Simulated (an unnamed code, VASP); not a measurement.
# NiTe2: VASP beside the unnamed code, part 2 of 2

Aim: how closely do two programs agree when they are given the same cell, functional and k mesh? The cell is taken from a series of VASP runs on this material, whose earlier steps may have relaxed, scaled or displaced it; both programs get it as it stands.

VASP 6.6.1 and the unnamed code.

So far: The starting structure; VASP: zone-centre phonons, LDA, DFT+U.

## Step 3: unnamed code: zone-centre phonons, LDA, DFT+U

Level of this step: the unnamed code beside VASP: Kohn-Sham DFT, plane waves, LDA, DFT+U (unnamed code).

The unnamed code runs on its default PAW (the set named soft_2) files.

The same cell, functional (in two slightly different forms), mesh and smearing now go to the unnamed code, which takes its cutoff from its data sets.

File input.yaml:

```yaml
crystal:
  lattice:
    - [3.7437419135, 0.0, 0.0]
    - [-1.8718709568, 3.2421756023, 0.0]
    - [0.0, 0.0, 5.095899095]
  atoms:
    - { symbol: Te, position: [0.6666666667, 0.3333333333, 0.7495117784] }
    - { symbol: Te, position: [0.3333333333, 0.6666666667, 0.2504882216] }
    - { symbol: Ni, position: [0.0, 0.0, 0.0], spin: 1.0 }
hamiltonian:
  xc: lda
  pseudopotentials: { kind: paw }
  hubbard: { sites: [{ species: Ni, l: d, u_eff: 6.2 }] }
magnetization:
  spin_polarized: true
kpoints:
  mp_grid: { grid: [10, 10, 6] }
scf:
  occupations: { method: gaussian, width: 0.05 }
phonons:
  method: dfpt
  qpoints: [[0, 0, 0]]
```

Command:

```console
$ dft run input.yaml --threads 4 --pin off --max-ram 9216MiB --backend cpu --events-out ev --progress --plain --runs-dir out
```

Numbers of over 12 decimals in the logs are rounded to 6 here.

Output:

```text
Te: projections on atomic orbitals take those of the free atom [Kr] 4d10 5s2 5p4, of charge +0.00 (hamiltonian.pseudopotentials.projection_atoms); the dataset's partial waves leave at most 7.8e-6 of an orbital's norm unspanned inside its sphere
Ni: projections on atomic orbitals take those of the free atom [Ne] 3s2 3p6 3d8 4s2, of charge +0.00 (hamiltonian.pseudopotentials.projection_atoms); the dataset's partial waves leave at most 1.6e-6 of an orbital's norm unspanned inside its sphere
Engine: dft, aarch64-unknown-linux-gnu
Pseudopotentials: kind: paw
Pseudopotential: Te, paw, valence charge 16, recommended cutoff 420 eV (normal), Te.paw
Pseudopotential: Ni, paw, valence charge 18, recommended cutoff 420 eV (normal), Ni.paw
Functional definition: SPW92
  exchange = slater_x
  correlation = pw_c
Crystal: 3 atoms, lattice volume = 61.853 Å³
Basis set: ecut = 420 eV, 1229 PW (Γ), exchange–correlation on 54×54×72 points (8 copies of the dense FFT grid, shifted against one another)
Bands: 31, of which v1, the nominal top of the filled ones, is band 25 counted from 1 (24 counted from 0)
Symmetry: 12 space group operations
Space group: P-3m1 (ITA 164), of the structure as read, at distance tolerance 4.0e-5 Å
Magnetic group: BNS 164.85 (UNI 1315), of the structure as read, at distance tolerance 4.0e-5 Å
k-points: 72 of 600
Non-local potential: Te, projectors of the file, l = 0: 2, l = 1: 2, l = 2: 2, l = 3: 2
Non-local potential: Ni, projectors of the file, l = 0: 3, l = 1: 2, l = 2: 3, l = 3: 1
PAW form: soft (Blöchl's): semilocal exchange-correlation on the pseudo side does not see the compensation charge
PAW frozen core: Te, regenerated for the run's functional, and the local potential with it (the file was generated under x = pbe(κ = 0.804, μ = 0.219515), c = pbe(β = 0.066725))
PAW frozen core: Ni, regenerated for the run's functional, and the local potential with it (the file was generated under x = pbe(κ = 0.804, μ = 0.219515), c = pbe(β = 0.066725))
PAW one-centre angular grid: Te, 590 points (default); XC on 64 Gauss nodes
PAW one-centre angular grid: Ni, 590 points (default); XC on 64 Gauss nodes
Initial density: superposition of atomic densities (chi_scale 0.1, normalization cell)
Starting moments: Σ|m| = 1 μB on 1 of 3 sites
Initial wavefunctions: pseudopotential atomic-orbital guess
Functional: x = slater, c = lda
SCF 1 converged in 20 iterations: F = -19425.937530 eV  dr2 = 6.95e-11
  greatest PAW one-centre occupation: 1.003 electrons in one spin orbital (limit 2), on the Ni atom at site 2 (counted from 0), in its partial waves of l = 1
Symmetry: 1 space group operations
k-points: 304 of 600 (time reversal used)
Bands: 30, of which v1, the nominal top of the filled ones, is band 25 counted from 1 (24 counted from 0)
k-points: 172 of 600 (irreducible under 2 space group operations, time reversal used)
Initial density: read from a saved state, or passed on in memory by an earlier SCF of this step, an earlier step, the calling program or the single point that the run made first
Stability of the state it starts from, as read at its close in the collinear treatment: not read negative (Ritz values of 1 − χ₀K, real part plus size of imaginary part, from 0.28 to 0.35, by its mixing steps under the symmetry group of the SCF that read it); its run was given moments
iter 1 solved again at ethr=9.26e-8 eV; its pass at ethr=3.10e-3 eV (dr2=4.63e-5 eV) is discarded
SCF iter   1: F=—  HF=-19425.937530 eV  |F-HF|=—  |Δ(HF+E_count)|=         —  Δρ=5.81e-7 (↑5.81e-7 ↓5.81e-7)  dr2=4.46e-10  dr2_m=0.00e0  M=0.000 μB ∫|m|=0.000 μB  β_m=0.30  ethr=9.26e-8  ⟨swp⟩=3.9  Hψ=35081  notcnv=0
eigensolver tolerance schedule: the retry pair's looser diagonalisation over-reported the residual by 103710.72 of it (diagonalisation noise at an unbounded share of the residual, at the tolerance the schedule requests for it); recorded, not acted on — ethr = c·dr2/N_el stays at c = 1.0e-1
preconditioner: auto → Resta (q_TF=auto, 2.633 Å⁻¹)  ε∞=6.7  [insulator: Δε(μ)=0.073 eV  Ē_g=9.256 eV  σ=0.050 eV  W_gap=0.70  n_scr=22 (ndim 8)  ℏωp=22.1 eV  f_vac=0.006  D(μ)=0.63/eV (n_scr^D=2)  ε∞_Penn≈6.7]
spin=Collinear: Resta preconditioning applied to the charge; magnetization (m = ρ↑ − ρ↓) channel mixes plain (no charge-response kernel on spin).
SCF iter   2: F=—  HF=-19425.937530 eV  |F-HF|=—  |Δ(HF+E_count)|=   1.88e-7  Δρ=5.16e-7 (↑5.16e-7 ↓5.16e-7)  dr2=3.73e-10  dr2_m=0.00e0  M=0.000 μB ∫|m|=0.000 μB  β_m=0.23  ethr=1.00e-12  ⟨swp⟩=4.1  Hψ=15013  notcnv=0
SCF iter   3: F=—  HF=-19425.937530 eV  |F-HF|=—  |Δ(HF+E_count)|=  5.46e-11  Δρ=1.53e-7 (↑1.53e-7 ↓1.53e-7)  dr2=2.71e-11  dr2_m=0.00e0  M=0.000 μB ∫|m|=0.000 μB  β_m=0.26  ethr=1.00e-12  ⟨swp⟩=1.6  Hψ=5307  notcnv=0
SCF iter   4: F=-19425.937530 eV  HF=-19425.937530 eV  |F-HF|=7.28e-12  |Δ(HF+E_count)|=    0.00e0  Δρ=6.14e-8 (↑6.14e-8 ↓6.14e-8)  dr2=7.10e-12  dr2_m=0.00e0  M=0.000 μB ∫|m|=0.000 μB  ethr=1.00e-12  ⟨swp⟩=6.4  Hψ=23269  notcnv=0
SCF 2 converged in 4 iterations: F = -19425.937530 eV  dr2 = 7.10e-12
DFPT response loops at Γ: preconditioner auto → Kerker (q_TF=auto, 2.633 Å⁻¹) (partly filled bands, converged f_vac=0.006); β = 1.00, the filter's whole step (`scf.mixing.beta` (0.30) is not read by the response loops under this deck's `scf.mixing.preconditioner`; to damp them name `kerker` or `kerker_dos`, under which they read `scf.mixing.beta`, and type it under 1.00, their step now; both keys bind the ground state too); Broyden in place of MSR1
SCF converged after 4 iterations
Magnetization: 0.0000 μB (25.0000 up, 25.0000 down)
Absolute magnetization: 0.0000 μB (∫|ρ↑−ρ↓|)
Spin contamination: 0.0000 ħ² per cell (⟨S²⟩ above its minimum at these occupations)
Per-site moments (μB) at R_I (Å): [(0.0, 1.035467), (0.0, 1.035467), (0.0, 1.035467)]
Free energy (F): -19425.937530 eV
Harris-Foulkes:  -19425.937530 eV  (|F-HF|=7.28e-12)
Internal energy: -19425.936746 eV  (E = F + TS)
E sigma→0 (E₀):  -19425.937138 eV
Entropy (-TS):   -0.000784 eV (-0.261 meV/atom)
Fermi energy:    13.675006 eV
--- Per-component energies (eV) ---
  E_band       = -750.557926
  E_kinetic    = 657.310279
  E_local      = -6752.637285  (includes V_loc(G=0)·N_el)
  E_nonlocal   = 39.621588
  E_hartree    = 3479.254210
  E_xc         = -335.274790
  E_vxc        = -323.146839  (∫ρ·V_xc dr)
  E_hubbard    = 2.445173  (on-site DFT+U / exact-exchange correction)
  E_vhub       = -23.216466  (the Hubbard potential's part of the band-sum identity)
  E_paw        = -10592.398694  (= ΣΔE_a)
  E_vpaw       = -1306.997615  (= ΣTr[D̂ρ^β])
  E_aug_tail   = -0.000058  (compensation charges beyond the density's cutoff)
  E_ewald      = -5926.048612
  E_core_change = 1.791443  (= ΣΔE_core)
  E_smearing   = -0.000784  (= −TS)
  E_closure    = 0.000000  (closes the sum)
  Σ components = -19425.937530   (vs F -19425.937530, Δ=0.00e0)
--- Band table (eV; the first three rows and the last of 344) ---
  k-point 0 ↑: bands = [... 21 lower, 10.5704, 14.1904, 14.1904, 14.6373, 14.6373, 16.4367, 17.3248, 19.9587, ... 1 higher]
  k-point 1 ↑: bands = [... 21 lower, 10.6560, 13.9244, 13.9244, 14.9646, 14.9646, 15.7189, 17.5001, 20.1568, ... 1 higher]
  k-point 2 ↑: bands = [... 21 lower, 11.0671, 13.6376, 13.6376, 14.1598, 15.3945, 15.3945, 18.0456, 19.6222, ... 1 higher]
  k-point 171 ↓: bands = [... 21 lower, 10.1749, 10.2312, 11.2611, 11.8138, 13.8158, 14.8085, 18.3666, 19.5088, ... 1 higher]
Occupation matrices written to <dir>
--- Phonons (Γ-DFPT): 4 representative perturbations + reference, on 172 of 600 k-points (Σ response iterations 36) ---
  k mesh reduced under 2 symmetry operations, with k and −k counted as one. Each operation leaves every solved perturbation unchanged. A smaller set is not considered because the run has a Hubbard term
  ASR residual: 1.447e-4 → 0.000e0 eV/Å²; symmetrization residual: 4.400e-5 eV/Å²
  ASR residual per site (eV/Å²): 1.58e-5 1.58e-5 1.45e-4
  Γ frequencies (cm⁻¹): 0.00 0.00 0.00 109.52 109.52 163.13 222.05 241.39 241.39
  non-analytic LO–TO correction: not included (Born effective charges unavailable; polar crystals: no LO–TO splitting at Γ)
--- Phonons (arbitrary-q DFPT): 1 explicit q-point ---
  q = [0, 0, 0] (of the zone-centre solve; hermiticity 8.60e-6, symmetrization 1.64e-7): -0.00 -0.00 0.00 109.52 109.52 163.13 222.05 241.39 241.39
  sum rule: each row above includes the acoustic sum rule's correction from the zone centre's row sums; it moved no ω² by more than (0.82 cm⁻¹)²
```

The job ended after 3.9 min (4 threads of Arm Neoverse V1, shared host; peak memory 2 GiB).

## Step 4: Side by side

Known differences besides the potentials themselves: U acts on the PAW sphere in VASP and on atomic orbitals in the unnamed code, so only states and trends compare; the two LDA forms differ slightly; the data sets hold 50 valence electrons in the unnamed code (default PAW (the set named soft_2) files) and 22 in VASP; the cutoff is 420 eV in the unnamed code and 450 eV in VASP; VASP's log shows a relativistic correction to its local exchange, the unnamed code's none; VASP uses finite displacements, the unnamed code perturbation theory. Total energies have different zeros and are not compared.

Compared:

| quantity | unnamed code | VASP | difference |
| --- | --- | --- | --- |
| optical mode 1 to 2 (cm⁻¹) | 109.5 | 101.3 | +8.07 % |
| optical mode 3 (cm⁻¹) | 163.1 | 159.6 | +2.21 % |
| optical mode 4 (cm⁻¹) | 222.1 | 208.9 | +6.29 % |
| optical mode 5 to 6 (cm⁻¹) | 241.4 | 220.5 | +9.48 % |

Modes are paired by rising frequency and degeneracy, not by their patterns, so a pair may still set unlike modes beside each other.

## Step 5: unnamed code: relaxation of cell and atoms, PBEsol, DFT+U

The relaxed volume is the usual yardstick between codes: its relative difference is about their pressure difference at one cell divided by the bulk modulus. The cell compared in this pair holds 63.48 Å³, against 61.85 Å³ for the pair before.

The cell is taken from a series of VASP runs on this material, whose earlier steps may have relaxed, scaled or displaced it; both programs get it as it stands.

File input.yaml:

```yaml
crystal:
  lattice:
    - [3.7758510296, 0.0, 0.0]
    - [-1.8879255148, 3.2699829125, 0.0]
    - [0.0, 0.0, 5.1415116583]
  atoms:
    - { symbol: Te, position: [0.6666666667, 0.3333333333, 0.7496409006] }
    - { symbol: Te, position: [0.3333333333, 0.6666666667, 0.2503590994] }
    - { symbol: Ni, position: [0.0, 0.0, 0.0], spin: 1.0 }
hamiltonian:
  xc: pbesol
  pseudopotentials: { kind: paw }
  hubbard: { sites: [{ species: Ni, l: d, u_eff: 6.2 }] }
magnetization:
  spin_polarized: true
kpoints:
  mp_grid: { grid: [10, 10, 6] }
scf:
  occupations: { method: gaussian, width: 0.05 }
relax:
  f_tol: 0.01
  max_steps: 60
  cell: { stress_tol: 0.05 }
output:
  forces: true
  stress: true
```

Output:

```text
[...]
Crystal: 3 atoms, lattice volume = 63.482 Å³
Basis set: ecut = 420 eV, 1253 PW (Γ), exchange–correlation on 54×54×72 points (8 copies of the dense FFT grid, shifted against one another)
Bands: 31, of which v1, the nominal top of the filled ones, is band 25 counted from 1 (24 counted from 0)
Symmetry: 12 space group operations
[...]
P = ⅓ Tr σ = -0.0286 GPa (-0.286 kbar)
--- Relaxed structure (5 steps of the walk, 4 accepted, 1 SCFs on fresh bases) ---
[...]
cell:  # Å, volume = 64.7503 Å³
    - [3.827186, 0, 0]
    - [-1.913593, 3.314440, 0]
    - [0, 0, 5.104486]
  atoms:
    - { symbol: Te, position: [0.666667, 0.333333, 0.746537] }
    - { symbol: Te, position: [0.333333, 0.666667, 0.253463] }
    - { symbol: Ni, position: [0, 0, 0] }
[key lines of the parts left out:]
SCF converged after 8 iterations
Magnetization: -0.0000 μB (25.0000 up, 25.0000 down)
Free energy (F): -19606.119688 eV
Fermi energy:    12.956649 eV
```

Elapsed: 1.7 min, on 4 threads; peak memory 1 GiB; 6.2 min of CPU time.

## Step 6: VASP: relaxation of cell and atoms, PBEsol, DFT+U

The same cell, functional, mesh and smearing now go to VASP, with its own data sets and cutoff.

File INCAR:

```
SYSTEM = NiTe2
PREC = Accurate
ENCUT = 450
EDIFF = 1E-07
NELM = 100
ISMEAR = 0
SIGMA = 0.05
LREAL = .FALSE.
ALGO = Normal
GGA = PS
NBANDS = 19
ISPIN = 2
MAGMOM = 0 0 1
LDAU = .TRUE.
LDAUTYPE = 2
LDAUL = -1 2
LDAUU = 0 6.2
LDAUJ = 0 0
LDAUPRINT = 1
LASPH = .TRUE.
LMAXMIX = 4
LORBIT = 11
LWAVE = .FALSE.
LCHARG = .FALSE.
KPAR = 4
IBRION = 2
NSW = 50
ISIF = 3
EDIFFG = -0.002
```

File POSCAR:

```
NiTe2
1.0
    3.7758510296      0.0000000000      0.0000000000
   -1.8879255148      3.2699829125      0.0000000000
    0.0000000000      0.0000000000      5.1415116583
Te Ni
2 1
Direct
    0.6666666667      0.3333333333      0.7496409006
    0.3333333333      0.6666666667      0.2503590994
    0.0000000000      0.0000000000      0.0000000000
```

File KPOINTS:

```
Automatic mesh
0
Gamma
10 10 6
0 0 0
```

The projector-augmented-wave data sets are Te and Ni (PBE family, release 64).

Command:

```console
$ mpirun -np 4 vasp_std
```

Output:

```text
[banner, memory and clock lines left out]
running    4 mpi-ranks, on    1 nodes
[...]
|                                                                             |
|               ----> ADVICE to this user running VASP <----                  |
|                                                                             |
|     You enforced a specific xc type in the INCAR file but a different       |
|     [... a line on the potential file left out ...]
|     I HOPE YOU KNOW WHAT YOU ARE DOING!                                     |
|                                                                             |

 LDA part: xc-table for (Slater+PW92), standard interpolation
 POSCAR, INCAR and KPOINTS ok, starting setup
[...]
entering main loop
       N       E                     dE             d eps       ncg     rms          rms(c)
DAV:   1     0.111125125304E+03    0.11113E+03   -0.82003E+03  5520   0.949E+02
DAV:   2    -0.260269449974E+01   -0.11373E+03   -0.10919E+03  5776   0.215E+02
[...]
DAV:  17    -0.104403127864E+02   -0.56668E-06   -0.18352E-06  7601   0.157E-02    0.269E-03
DAV:  18    -0.104403130103E+02   -0.22388E-06   -0.10744E-06  5945   0.137E-02    0.980E-04
DAV:  19    -0.104403130575E+02   -0.47201E-07   -0.23383E-07  3731   0.471E-03
   1 F= -.10440313E+02 E0= -.10439741E+02  d E =-.104403E+02  mag=     0.0000
[... from here on, the cycles between the ionic steps are left out ...]
   2 F= -.10440319E+02 E0= -.10439748E+02  d E =-.557588E-05  mag=     0.0000
   3 F= -.10440323E+02 E0= -.10439752E+02  d E =-.967735E-05  mag=     0.0000
   4 F= -.10440323E+02 E0= -.10439751E+02  d E =-.972226E-05  mag=     0.0000
   5 F= -.10440320E+02 E0= -.10439749E+02  d E =-.703337E-05  mag=    -0.0000
   6 F= -.10440323E+02 E0= -.10439751E+02  d E =-.954592E-05  mag=    -0.0000
   7 F= -.10440323E+02 E0= -.10439751E+02  d E =-.959986E-05  mag=     0.0000
   8 F= -.10440323E+02 E0= -.10439752E+02  d E =-.968608E-05  mag=    -0.0000
   9 F= -.10440323E+02 E0= -.10439752E+02  d E =-.971753E-05  mag=     0.0000
  10 F= -.10440324E+02 E0= -.10439755E+02  d E =-.152352E-05  mag=    -0.0000
  11 F= -.10440326E+02 E0= -.10439763E+02  d E =-.297890E-05  mag=    -0.0000
[...]
reached required accuracy - stopping structural energy minimisation
```

OUTCAR, selected parts (step 6):

```text
  Total       -0.0007800     -0.0007800     -0.0059551     -0.0000000      0.0000000      0.0000000
  in kB       -0.0197040     -0.0197040     -0.1504406     -0.0000000      0.0000000      0.0000000
  external PRESSURE =      -0.0632829 kB  Pullay stress =       0.0000000 kB

 POSITION                                       TOTAL-FORCE (eV/Angst)
 -----------------------------------------------------------------------------------
      1.88751      1.08975      3.85157        -0.000000     -0.000000      0.001553
     -0.00000      2.17951      1.28727         0.000000      0.000000     -0.001553
      0.00000      0.00000      0.00000        -0.000000     -0.000000      0.000000
 -----------------------------------------------------------------------------------
    total drift:                               -0.000000      0.000000     -0.000000

  FREE ENERGIE OF THE ION-ELECTRON SYSTEM (eV)
  ---------------------------------------------------
  free  energy   TOTEN  =       -10.4403257539 eV

  energy  without entropy=      -10.4392009212  energy(sigma->0) =      -10.43976334

 reached required accuracy - stopping structural energy minimisation

 magnetization (x)
# of ion       s       p       d       tot
------------------------------------------
    1        0.000  -0.000  -0.000  -0.000
    2        0.000  -0.000  -0.000  -0.000
    3       -0.000   0.000   0.000   0.000
--------------------------------------------------
tot          0.000  -0.000   0.000   0.000

[... 1 part as in an earlier step ...]

[... 2 further parts left out ...]
[key lines of the parts left out:]
E-fermi :   8.8454
```

The moments of VASP's start collapse, so its state is non-magnetic. The run keeps the 12 symmetry operations of its start, so it cannot find a distortion of lower symmetry.

## Step 7: Comparison

What differs besides the data sets and the points named for the pairs above, as far as they apply: both relaxations stop at a tolerance, which leaves soft axes loose, and VASP keeps its plane-wave basis; the unnamed code makes its cores anew for this functional, VASP keeps those of its PBE data sets; the unnamed code adds a Pulay correction to the stress that steers its cell, VASP none. Total energies have different zeros and are not compared.

Both answers:

| quantity | unnamed code | VASP | difference |
| --- | --- | --- | --- |
| volume (Å³) | 64.75 | 63.42 | +2.10 % |
| edge a after relaxation, in the typed setting (Å) | 3.827 | 3.775 | +1.38 % |
| edge c after relaxation, in the typed setting (Å) | 5.104 | 5.139 | -0.67 % |

The walks stopped with -0.03 GPa left in the unnamed code and -0.01 GPa in VASP; each walk ends within a tolerance, so the volume difference is uncertain by about these residues over the bulk modulus, most in soft cells.

## Step 8: Summary of results

| Item | Value |
| --- | --- |
| r.m.s. difference of the optical zone-centre modes, each program's sorted by frequency (zone-centre phonons, LDA, DFT+U) | 14 cm⁻¹ |
| difference in optical mode 5 to 6 (zone-centre phonons, LDA, DFT+U) | +9.5 % |
| difference in volume (relaxation of cell and atoms, PBEsol, DFT+U) | 2.1 % |

What this shows: The difference in volume is 2.1 % (relaxation of cell and atoms, PBEsol, DFT+U). Among the rows given in per cent, the largest difference of the zone-centre phonons, LDA, DFT+U pair is in optical mode 5 to 6, +9.5 %. How closely two codes agree says nothing of how well the functional describes the real material.

[Lines on the potential files, build, host, timing and source positions are cut from VASP's logs without a mark.]

[Logs are printed without paths, hosts, clocks, repeated set-up lines and the standing remarks that a program may print on its own settings, such as how far it seeks lower states.]

[Hosts, paths, dates, database ids (printed as entryN), source tags and the programs' standing remarks are cut or masked in the printed files.]
